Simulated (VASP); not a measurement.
# BiTeBr: the relaxed cell at several levels of theory, part 2 of 2

Which functional gives which lattice for BiTeBr? The starting structure is a computed structure from the Materials Project. The first relaxation on each setting starts from this cell expanded by 3 % in volume.

VASP 6.6.1.

Results so far: PBEsol 34.25 Å³ an atom; LDA 32.61 Å³ an atom; PBE 39.03 Å³ an atom.

**5. Relaxation with PBEsol + D3(BJ)**

Level of this step: PBEsol with D3(BJ); plane waves and PAW (Bi_d, Te, Br) (VASP).

D3 with Becke-Johnson damping keeps a finite attraction at short range. This run starts from the cell of an earlier relaxation, which isn't shown; the restart sets up the plane waves anew.

Contents of INCAR:

```
SYSTEM = BiTeBr
PREC = Accurate
ENCUT = 450
EDIFF = 1E-06
NELM = 100
ISMEAR = 0
SIGMA = 0.03
LREAL = .FALSE.
ALGO = Normal
GGA = PS
IVDW = 12
NBANDS = 20
LORBIT = 11
LWAVE = .FALSE.
LCHARG = .FALSE.
KPAR = 16
IBRION = 2
NSW = 50
ISIF = 3
EDIFFG = -0.006
```

Contents of POSCAR:

```
BiTeBr
1.0
    4.2008457711      0.0000000000      0.0000000000
   -2.1004228856      3.6380391552      0.0000000000
    0.0000000000      0.0000000000      6.2424640904
Bi Te Br
1 1 1
Direct
    0.0000000000      0.0000000000      0.0069974316
    0.3333333333      0.6666666667      0.2873790481
    0.6666666667      0.3333333333      0.7056235204
```

Contents of KPOINTS:

```
Automatic mesh
0
Gamma
6 6 4
0 0 0
```

PAW data sets: Bi_d, Te and Br (PBE family, release 64).

On the command line:

```bash
> mpirun -np 16 vasp_std
```

Output:

```text
[banner, memory and clock lines left out]
running   16 mpi-ranks, on    1 nodes
[...]
[... a notice as in an earlier step ...]

 [... a notice as in an earlier step ...]

 LDA part: xc-table for (Slater+PW92), standard interpolation
 POSCAR, INCAR and KPOINTS ok, starting setup
[...]
entering main loop
       N       E                     dE             d eps       ncg     rms          rms(c)
DAV:   1     0.219663661226E+03    0.21966E+03   -0.12031E+04   960   0.120E+03
DAV:   2     0.992204003232E+01   -0.20974E+03   -0.20270E+03  1040   0.311E+02
DAV:   3    -0.106174291709E+02   -0.20539E+02   -0.20093E+02  1196   0.107E+02
DAV:   4    -0.112537270224E+02   -0.63630E+00   -0.63521E+00  1088   0.211E+01
[...]
DAV:  10    -0.110449836518E+02    0.88916E-05   -0.17995E-04  1280   0.796E-02    0.436E-02
DAV:  11    -0.110450031474E+02   -0.19496E-04   -0.58383E-05  1100   0.389E-02    0.176E-02
DAV:  12    -0.110450025709E+02    0.57649E-06   -0.50106E-06  1112   0.143E-02
   1 F= -.12141226E+02 E0= -.12141226E+02  d E =-.121412E+02
[...]
reached required accuracy - stopping structural energy minimisation
```

Wall time 7 s (16 MPI ranks of AMD EPYC 7R43, shared host); peak memory 3.4 GiB; 99 s of CPU time.

From OUTCAR (step 5):

```text
 Edisp (eV)   -1.09622

  Total       0.00640     0.00640     0.01205    -0.00000     0.00000    -0.00000
  in kB       0.10749     0.10749     0.20235    -0.00000     0.00000    -0.00000
  external pressure =        0.14 kB  Pullay stress =        0.00 kB

 POSITION                                       TOTAL-FORCE (eV/Angst)
 -----------------------------------------------------------------------------------
      0.00000      0.00000      0.04368         0.000000      0.000000     -0.000095
     -0.00000      2.42536      1.79395         0.000000     -0.000000     -0.004075
      2.10042      1.21268      4.40483        -0.000000     -0.000000      0.004170
 -----------------------------------------------------------------------------------
    total drift:                                0.000000     -0.000000     -0.000362

  FREE ENERGIE OF THE ION-ELECTRON SYSTEM (eV)
  ---------------------------------------------------
  free  energy   TOTEN  =       -12.1412256202 eV

  energy  without entropy=      -12.1412256202  energy(sigma->0) =      -12.14122562

[... 2 parts as in an earlier step ...]

[... 2 further parts left out ...]
[key lines of the parts left out:]
E-fermi :   4.8701
```

With PBEsol + D3(BJ) the relaxed cell holds 31.801 Å³ an atom, -12.87 % against the starting cell, with a = 4.201 Å and c = 6.242 Å. That is -7.16 % from PBEsol. Pressures at 0.985 and 1.015 times this volume, from two more relaxations that aren't shown, give a bulk modulus of 32.6 GPa.

**6. Relaxation with r2SCAN**

r2SCAN adds the kinetic-energy density, costs more than a GGA and is run with LASPH. This run starts from the cell of an earlier relaxation, which isn't shown; the restart sets up the plane waves anew.

INCAR: that of step 5 with these lines changed.

```diff
@@ -9,4 +9,4 @@
 ALGO = Normal
-GGA = PS
-IVDW = 12
+METAGGA = R2SCAN
+LASPH = .TRUE.
 NBANDS = 20
```

Contents of POSCAR:

```
BiTeBr
1.0
    4.3177485240      0.0000000000      0.0000000000
   -2.1588742620      3.7392799089      0.0000000000
    0.0000000000      0.0000000000      6.8256813587
Bi Te Br
1 1 1
Direct
    0.0000000000      0.0000000000      0.0064847168
    0.3333333333      0.6666666667      0.2598803371
    0.6666666667      0.3333333333      0.7336349461
```

KPOINTS is that of step 5.

On the command line:

```bash
> mpirun -np 16 vasp_std
```

Output:

```text
[banner, memory and clock lines left out]
running   16 mpi-ranks, on    1 nodes
[...]
[... a notice as in an earlier step ...]

 [... a notice as in an earlier step ...]

 LDA part: xc-table for (None), standard interpolation
 POSCAR, INCAR and KPOINTS ok, starting setup
[...]
entering main loop
       N       E                     dE             d eps       ncg     rms          rms(c)
DAV:   1     0.128789998173E+03    0.12879E+03   -0.12022E+04   968   0.118E+03
DAV:   2    -0.856295126131E+02   -0.21442E+03   -0.20759E+03  1108   0.306E+02
DAV:   3    -0.104474634382E+03   -0.18845E+02   -0.18660E+02  1160   0.104E+02
DAV:   4    -0.105014781044E+03   -0.54015E+00   -0.53960E+00  1140   0.214E+01
[...]
DAV:  12    -0.988537783057E+02   -0.53695E-05   -0.31934E-05  1516   0.448E-02    0.151E-02
DAV:  13    -0.988537796643E+02   -0.13586E-05   -0.35059E-06   972   0.160E-02    0.778E-03
DAV:  14    -0.988537796376E+02    0.26703E-07   -0.14268E-06   708   0.124E-02
   1 F= -.98853780E+02 E0= -.98853780E+02  d E =-.988538E+02
[... from here on, the cycles between the ionic steps are left out ...]
   2 F= -.98853787E+02 E0= -.98853787E+02  d E =-.688940E-05
   3 F= -.98853768E+02 E0= -.98853768E+02  d E =0.111850E-04
   5 F= -.98853786E+02 E0= -.98853786E+02  d E =-.626650E-05
   7 F= -.98853786E+02 E0= -.98853786E+02  d E =-.671230E-05
   9 F= -.98853795E+02 E0= -.98853795E+02  d E =-.855355E-05
  11 F= -.98853797E+02 E0= -.98853797E+02  d E =-.249347E-05
  13 F= -.98853802E+02 E0= -.98853802E+02  d E =-.795035E-05
  15 F= -.98853746E+02 E0= -.98853746E+02  d E =0.478008E-04
  17 F= -.98853806E+02 E0= -.98853806E+02  d E =-.123291E-04
  19 F= -.98853821E+02 E0= -.98853821E+02  d E =-.136022E-04
  21 F= -.98853821E+02 E0= -.98853821E+02  d E =-.140745E-04
  23 F= -.98853818E+02 E0= -.98853818E+02  d E =-.108477E-04
  24 F= -.98853820E+02 E0= -.98853820E+02  d E =-.123196E-04
[...]
reached required accuracy - stopping structural energy minimisation
```

Run time: 4.7 min. Hardware: 16 MPI ranks; peak memory 4.5 GiB.

From OUTCAR (step 6):

```text
  Total       -0.0076488     -0.0076488     -0.0139841      0.0000000      0.0000000      0.0000000
  in kB       -0.1108899     -0.1108899     -0.2027368      0.0000000      0.0000000      0.0000000
  external PRESSURE =      -0.1415056 kB  Pullay stress =       0.0000000 kB

 POSITION                                       TOTAL-FORCE (eV/Angst)
 -----------------------------------------------------------------------------------
     -0.00000      0.00000      0.04500         0.000000     -0.000000     -0.005706
     -0.00000      2.49289      1.77404         0.000000      0.000000      0.000400
      2.15891      1.24645      5.02564        -0.000000      0.000000      0.005306
 -----------------------------------------------------------------------------------
    total drift:                                0.000000      0.000000      0.002564

  FREE ENERGIE OF THE ION-ELECTRON SYSTEM (eV)
  ---------------------------------------------------
  free  energy   TOTEN  =       -98.8538195115 eV

  energy  without entropy=      -98.8538195115  energy(sigma->0) =      -98.85381951

[... 2 parts as in an earlier step ...]

[... 2 further parts left out ...]
[key lines of the parts left out:]
E-fermi :   2.8726
```

With r2SCAN the relaxed cell holds 36.837 Å³ an atom, +0.92 % against the starting cell, with a = 4.318 Å and c = 6.845 Å. That is +7.54 % from PBEsol. Pressures at 0.985 and 1.015 times this volume, from two more relaxations that aren't shown, give a bulk modulus of 12.6 GPa.

**7. Relaxation with r2SCAN + rVV10**

rVV10 adds a nonlocal correlation energy for dispersion. This run starts from the cell of an earlier relaxation, which isn't shown; the restart sets up the plane waves anew.

INCAR: that of step 6 with these lines changed.

```diff
@@ -10,2 +10,6 @@
 METAGGA = R2SCAN
+LUSE_VDW = .TRUE.
+IVDW_NL = 2
+BPARAM = 11.95
+CPARAM = 0.0093
 LASPH = .TRUE.
```

Contents of POSCAR:

```
BiTeBr
1.0
    4.2884776661      0.0000000000      0.0000000000
   -2.1442388331      3.7139306024      0.0000000000
    0.0000000000      0.0000000000      6.6245250469
Bi Te Br
1 1 1
Direct
    0.0000000000      0.0000000000      0.0069105199
    0.3333333333      0.6666666667      0.2692692372
    0.6666666667      0.3333333333      0.7238202429
```

KPOINTS is that of step 6.

On the command line:

```bash
> mpirun -np 16 vasp_std
```

Output:

```text
[banner, memory and clock lines left out]
running   16 mpi-ranks, on    1 nodes
[...]
[... a notice as in an earlier step ...]

|                                                                             |
|               ----> ADVICE to this user running VASP <----                  |
|                                                                             |
|     You have switched on vdW-DFT.                                           |
|     This routine was written and supplied by Jiri Klimes. We recommend      |
|     that you carefully read and cite the following publications:            |
|       J. Klimes, D.R. Bowler, A. Michelides                                 |
|          J. Phys.: Cond Matt. 22 022201 (2010)                              |
|       J. Klimes, D.R. Bowler, A. Michelides                                 |
|          Phys. Rev. B. 83, 195131 (2011)                                    |
|     and references therein.                                                 |
[...]
Total rVV10 correction in eV:      0.7958591    33.3157173
Total rVV10 correction in eV:      0.7958591    33.3157173
Total rVV10 correction in eV:      0.7958591    33.3157173
Total rVV10 correction in eV:      0.7958591    33.3157173
Total rVV10 correction in eV:      0.7958598    33.3157173
Total rVV10 correction in eV:      0.7958598    33.3157173
Total rVV10 correction in eV:      0.7958598    33.3157173
Total rVV10 correction in eV:      0.7958598    33.3157173
Total rVV10 correction in eV:      0.7958598    33.3157173
Total rVV10 correction in eV:      0.7958598    33.3157173
Total rVV10 correction in eV:      0.7958598    33.3157173
Total rVV10 correction in eV:      0.7958598    33.3157173
Total rVV10 correction in eV:      0.7958598    33.3157173
Total rVV10 correction in eV:      0.7958598    33.3157173
Total rVV10 correction in eV:      0.7958598    33.3157173
Total rVV10 correction in eV:      0.7958598    33.3157173
Total rVV10 correction in eV:      0.7958598    33.3157173
Total rVV10 correction in eV:      0.7958598    33.3157173
Total rVV10 correction in eV:      0.7958598    33.3157173
Total rVV10 correction in eV:      0.7958598    33.3157173
   1 F= -.98044615E+02 E0= -.98044615E+02  d E =-.980446E+02
[...]
reached required accuracy - stopping structural energy minimisation
```

Wall time 65 s (16 MPI ranks); peak memory 6.2 GiB.

From OUTCAR (step 7):

```text
  Total        0.0031842      0.0031842     -0.0026303     -0.0000000     -0.0000000     -0.0000000
  in kB        0.0483521      0.0483521     -0.0399412     -0.0000000     -0.0000000     -0.0000000
  external PRESSURE =       0.0189210 kB  Pullay stress =       0.0000000 kB

 POSITION                                       TOTAL-FORCE (eV/Angst)
 -----------------------------------------------------------------------------------
      0.00000      0.00000      0.04578        -0.000000      0.000000      0.003433
     -0.00000      2.47595      1.78378         0.000000     -0.000000     -0.000926
      2.14424      1.23798      4.79497         0.000000      0.000000     -0.002508
 -----------------------------------------------------------------------------------
    total drift:                                0.000000     -0.000000      0.001164

  FREE ENERGIE OF THE ION-ELECTRON SYSTEM (eV)
  ---------------------------------------------------
  free  energy   TOTEN  =       -98.0446149223 eV

  energy  without entropy=      -98.0446149223  energy(sigma->0) =      -98.04461492

[... 2 parts as in an earlier step ...]

[... 2 further parts left out ...]
[key lines of the parts left out:]
E-fermi :   3.4940
```

With r2SCAN + rVV10 the relaxed cell holds 35.170 Å³ an atom, -3.64 % against the starting cell, with a = 4.288 Å and c = 6.625 Å. That is +2.68 % from PBEsol. Pressures at 0.985 and 1.015 times this volume, from two more relaxations that aren't shown, give a bulk modulus of 21.1 GPa.

**8. Relaxation with vdW-DF-cx**

vdW-DF-cx takes its exchange from the same plasmon model as its correlation. This run starts from the cell of an earlier relaxation, which isn't shown; the restart sets up the plane waves anew.

INCAR: that of step 7 with these lines changed.

```diff
@@ -9,7 +9,5 @@
 ALGO = Normal
-METAGGA = R2SCAN
+GGA = CX
+AGGAC = 0
 LUSE_VDW = .TRUE.
-IVDW_NL = 2
-BPARAM = 11.95
-CPARAM = 0.0093
 LASPH = .TRUE.
```

Contents of POSCAR:

```
BiTeBr
1.0
    4.2611910106      0.0000000000      0.0000000000
   -2.1305955054      3.6902996656      0.0000000000
    0.0000000000      0.0000000000      6.5082901409
Bi Te Br
1 1 1
Direct
    0.0000000000      0.0000000000      0.0068877799
    0.3333333333      0.6666666667      0.2768311601
    0.6666666667      0.3333333333      0.7162810600
```

KPOINTS is that of step 7.

On the command line:

```bash
> mpirun -np 16 vasp_std
```

Output:

```text
[banner, memory and clock lines left out]
running   16 mpi-ranks, on    1 nodes
[...]
[... a notice as in an earlier step ...]

 [... a notice as in an earlier step ...]

 [... a notice as in an earlier step ...]

 LDA part: xc-table for (Slater+PW92), standard interpolation
 POSCAR, INCAR and KPOINTS ok, starting setup
[...]
entering main loop
       N       E                     dE             d eps       ncg     rms          rms(c)
DAV:   1     0.226168180167E+03    0.22617E+03   -0.12023E+04   960   0.117E+03
DAV:   2     0.165070692743E+02   -0.20966E+03   -0.20263E+03  1092   0.302E+02
DAV:   3    -0.311648739211E+01   -0.19624E+02   -0.19319E+02  1192   0.102E+02
DAV:   4    -0.368386200632E+01   -0.56737E+00   -0.56689E+00  1104   0.205E+01
[...]
DAV:  10    -0.343739899152E+01   -0.43761E-04   -0.23529E-04  1300   0.921E-02    0.581E-02
DAV:  11    -0.343745583522E+01   -0.56844E-04   -0.10449E-04  1072   0.549E-02    0.204E-02
DAV:  12    -0.343745642645E+01   -0.59122E-06   -0.59072E-06  1204   0.160E-02
   1 F= -.34374564E+01 E0= -.34374564E+01  d E =-.343746E+01
[...]
reached required accuracy - stopping structural energy minimisation
```

Wall time 45 s (16 MPI ranks); peak memory 7.3 GiB; 11 min of CPU time.

From OUTCAR (step 8):

```text
  Total        0.0161387      0.0161387      0.0136072     -0.0000000      0.0000000      0.0000000
  in kB        0.2526498      0.2526498      0.2130195     -0.0000000      0.0000000      0.0000000
  external PRESSURE =       0.2394397 kB  Pullay stress =       0.0000000 kB

 POSITION                                       TOTAL-FORCE (eV/Angst)
 -----------------------------------------------------------------------------------
      0.00000      0.00000      0.04483        -0.000000      0.000000     -0.000985
     -0.00000      2.46020      1.80170        -0.000000      0.000000     -0.004708
      2.13060      1.23010      4.66176         0.000000     -0.000000      0.005693
 -----------------------------------------------------------------------------------
    total drift:                               -0.000000     -0.000000     -0.000413

  FREE ENERGIE OF THE ION-ELECTRON SYSTEM (eV)
  ---------------------------------------------------
  free  energy   TOTEN  =        -3.4374564264 eV

  energy  without entropy=       -3.4374564264  energy(sigma->0) =       -3.43745643

[... 2 parts as in an earlier step ...]

[... 2 further parts left out ...]
[key lines of the parts left out:]
E-fermi :   3.9896
```

With vdW-DF-cx the relaxed cell holds 34.114 Å³ an atom, -6.54 % against the starting cell, with a = 4.261 Å and c = 6.508 Å. That is -0.41 % from PBEsol. Pressures at 0.985 and 1.015 times this volume, from two more relaxations that aren't shown, give a bulk modulus of 21.4 GPa.

**9. Relaxation with PBEsol + D4**

D4 lets the coefficients depend on atomic charges too. This run starts from the cell of an earlier relaxation, which isn't shown; the restart sets up the plane waves anew.

INCAR: that of step 8 with these lines changed.

```diff
@@ -9,6 +9,4 @@
 ALGO = Normal
-GGA = CX
-AGGAC = 0
-LUSE_VDW = .TRUE.
-LASPH = .TRUE.
+GGA = PS
+IVDW = 13
 NBANDS = 20
```

Contents of POSCAR:

```
BiTeBr
1.0
    4.2253168328      0.0000000000      0.0000000000
   -2.1126584164      3.6592317162      0.0000000000
    0.0000000000      0.0000000000      6.3275346520
Bi Te Br
1 1 1
Direct
    0.0000000000      0.0000000000      0.0066923227
    0.3333333333      0.6666666667      0.2826294278
    0.6666666667      0.3333333333      0.7106782495
```

KPOINTS is that of step 8.

On the command line:

```bash
> mpirun -np 16 vasp_std
```

Output:

```text
[... set-up lines as in an earlier step ...]
 entering main loop
       N       E                     dE             d eps       ncg     rms          rms(c)
DAV:   1     0.219565922863E+03    0.21957E+03   -0.11999E+04   960   0.119E+03
DAV:   2     0.855165608031E+01   -0.21101E+03   -0.20345E+03  1108   0.316E+02
DAV:   3    -0.107070834586E+02   -0.19259E+02   -0.19020E+02  1140   0.104E+02
DAV:   4    -0.112901113867E+02   -0.58303E+00   -0.58236E+00  1108   0.214E+01
[...]
DAV:  10    -0.110682782108E+02    0.69190E-05   -0.17907E-04  1288   0.797E-02    0.495E-02
DAV:  11    -0.110682998037E+02   -0.21593E-04   -0.63770E-05  1100   0.404E-02    0.182E-02
DAV:  12    -0.110682990745E+02    0.72916E-06   -0.52137E-06  1104   0.146E-02
   1 F= -.11778641E+02 E0= -.11778641E+02  d E =-.117786E+02
[...]
reached required accuracy - stopping structural energy minimisation
```

The job ended after 6.4 s (16 MPI ranks; peak memory 3.3 GiB).

Parts of OUTCAR (step 9):

```text
  Edisp (eV):   -0.71034

  Total       0.00072     0.00072     0.00446     0.00000     0.00000     0.00000
  in kB       0.01174     0.01174     0.07302     0.00000     0.00000     0.00000
  external pressure =        0.03 kB  Pullay stress =        0.00 kB

 POSITION                                       TOTAL-FORCE (eV/Angst)
 -----------------------------------------------------------------------------------
      0.00000      0.00000      0.04235         0.000000      0.000000     -0.002750
     -0.00000      2.43949      1.78835        -0.000000     -0.000000      0.004439
      2.11266      1.21974      4.49684        -0.000000      0.000000     -0.001689
 -----------------------------------------------------------------------------------
    total drift:                                0.000000      0.000000      0.000654

  FREE ENERGIE OF THE ION-ELECTRON SYSTEM (eV)
  ---------------------------------------------------
  free  energy   TOTEN  =       -11.7786406417 eV

  energy  without entropy=      -11.7786406417  energy(sigma->0) =      -11.77864064

[... 2 parts as in an earlier step ...]

[... 2 further parts left out ...]
[key lines of the parts left out:]
E-fermi :   4.5825
```

With PBEsol + D4 the relaxed cell holds 32.611 Å³ an atom, -10.66 % against the starting cell, with a = 4.225 Å and c = 6.328 Å. That is -4.80 % from PBEsol. Pressures at 0.985 and 1.015 times this volume, from two more relaxations that aren't shown, give a bulk modulus of 27.0 GPa.

**10. The runs compared**

```tsv
level	volume (Å³/atom)	against the starting cell (%)	a (Å)	c (Å)	bulk modulus (GPa)	pressure left (GPa)	core minutes
PBEsol	34.253	-6.16	4.2629	6.5296	17.5	0.0	45.6
LDA	32.61	-10.66	4.2339	6.3017	27.2	0.01	21.5
PBE	39.031	6.93	4.3474	7.1539	4.9	0.01	46.7
PBEsol + D3(BJ)	31.801	-12.87	4.2008	6.2425	32.6	0.01	24.5
r2SCAN	36.837	0.92	4.3178	6.8447	12.6	-0.01	113.0
r2SCAN + rVV10	35.17	-3.64	4.2885	6.6245	21.1	0.0	238.0
vdW-DF-cx	34.114	-6.54	4.2612	6.5083	21.4	0.02	215.0
PBEsol + D4	32.611	-10.66	4.2253	6.3275	27.0	0.0	29.2
```

Core minutes are wall time times ranks, summed over the relaxations behind a row (those for a bulk modulus apart), on shared hosts.

**11. Results**

```
volume, PBEsol          : 34.25 Å³/atom
volume, LDA             : 32.61 Å³/atom
volume, PBE             : 39.03 Å³/atom
volume, PBEsol + D3(BJ) : 31.80 Å³/atom
volume, r2SCAN          : 36.84 Å³/atom
volume, r2SCAN + rVV10  : 35.17 Å³/atom
volume, vdW-DF-cx       : 34.11 Å³/atom
volume, PBEsol + D4     : 32.61 Å³/atom
```

**Reading.** Across 8 levels the volume of BiTeBr spans 22.7 %, from 31.80 Å³ an atom (PBEsol + D3(BJ)) to 39.03 Å³ (PBE). Adding D3(BJ) to PBEsol changes the volume by -7.2 %. Adding rVV10 to r2SCAN changes the volume by -4.5 %. Adding D4 to PBEsol changes the volume by -4.8 %. The bulk modulus goes from 4.9 GPa (PBE) to 32.6 GPa (PBEsol + D3(BJ)). LASPH is on in some of these runs and off in others, which adds a little to the differences. Spin-orbit coupling is left out of all runs, which can matter with elements this heavy. The bonds form layers, and levels without a dispersion term can match their spacing only by luck. All runs keep the symmetry of the start, so they can't find a distortion of lower symmetry. Further runs on this material are not shown.

[Lines on the potential files, build, host, timing and source positions are cut from VASP's logs without a mark.]

[Logs are printed without paths, hosts, clocks, repeated set-up lines and the standing remarks that a program may print on its own settings, such as how far it seeks lower states.]

[Hosts, paths, dates, database ids (printed as entryN), source tags and the programs' standing remarks are cut or masked in the printed files.]
